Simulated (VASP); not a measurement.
The system is KPt.

```
Pt K
1.0
     3.00085    0.00000    0.00000
    -1.50042    2.59881    0.00000
     0.00000    0.00000    5.34558
Pt K
1 1
Direct
  0.66181 0.35056 0.00807
  0.96957 0.98405 0.48521
```

The cell comes from a database or a generator and needn't be the stable form of this composition.

The cell isn't the ideal one: atoms moved at random, drawn with an rms of 0.1 Å.

| Property | Result |
| --- | --- |
| Program | VASP 6.6.1 |
| Task | relaxation of the atoms |
| Functional | revPBE |
| Potentials or basis | VASP PAW PBE potentials, release 64 (Pt, K_pv) |
| Cutoff | 500 eV |
| k mesh | 10 × 10 × 5 |
| Occupations | fermi-dirac, width 0.02 eV |
| Spin | no spin polarisation |
| Hubbard terms | Pt d U = 3 eV, J = 1.0 eV |

At the start: pressure 3.9 GPa; volume 20.84 Å³/atom.

Where does the relaxation end?

Over 5 steps the energy falls by 16.8 meV/atom; space group P-6m2 (No. 187, to 0.05 Å).

Step by step:
```tsv
step	energy change (eV)	largest force (eV/Å)	pressure (GPa)
1	0.0000	0.5225	3.93
2	-0.0312	0.0864	3.51
3	-0.0323	0.0360	3.49
4	-0.0330	0.0536	3.49
5	-0.0336	0.0021	3.49
```

Final structure:
```yaml
crystal:
  lattice:
    - [3.00085, 0.00000, 0.00000]
    - [-1.50042, 2.59881, 0.00000]
    - [0.00000, 0.00000, 5.34558]
  atoms:
    - { symbol: Pt, position: [0.64969, 0.33388, 0.99665] }
    - { symbol: K, position: [0.98169, 0.00073, 0.49664] }
```

Caveat: the PAW data sets were made with another functional, which shifts forces and pressure a little; U without spin polarisation on a metal has little footing; the U is typed as a test and isn't derived for this compound.

The revPBE+U relaxation behind this (2 atoms in its input) took 4.1 min on one MPI rank of Intel Xeon Platinum 8559C (Emerald Rapids). The host was shared with other jobs, which can slow a run.
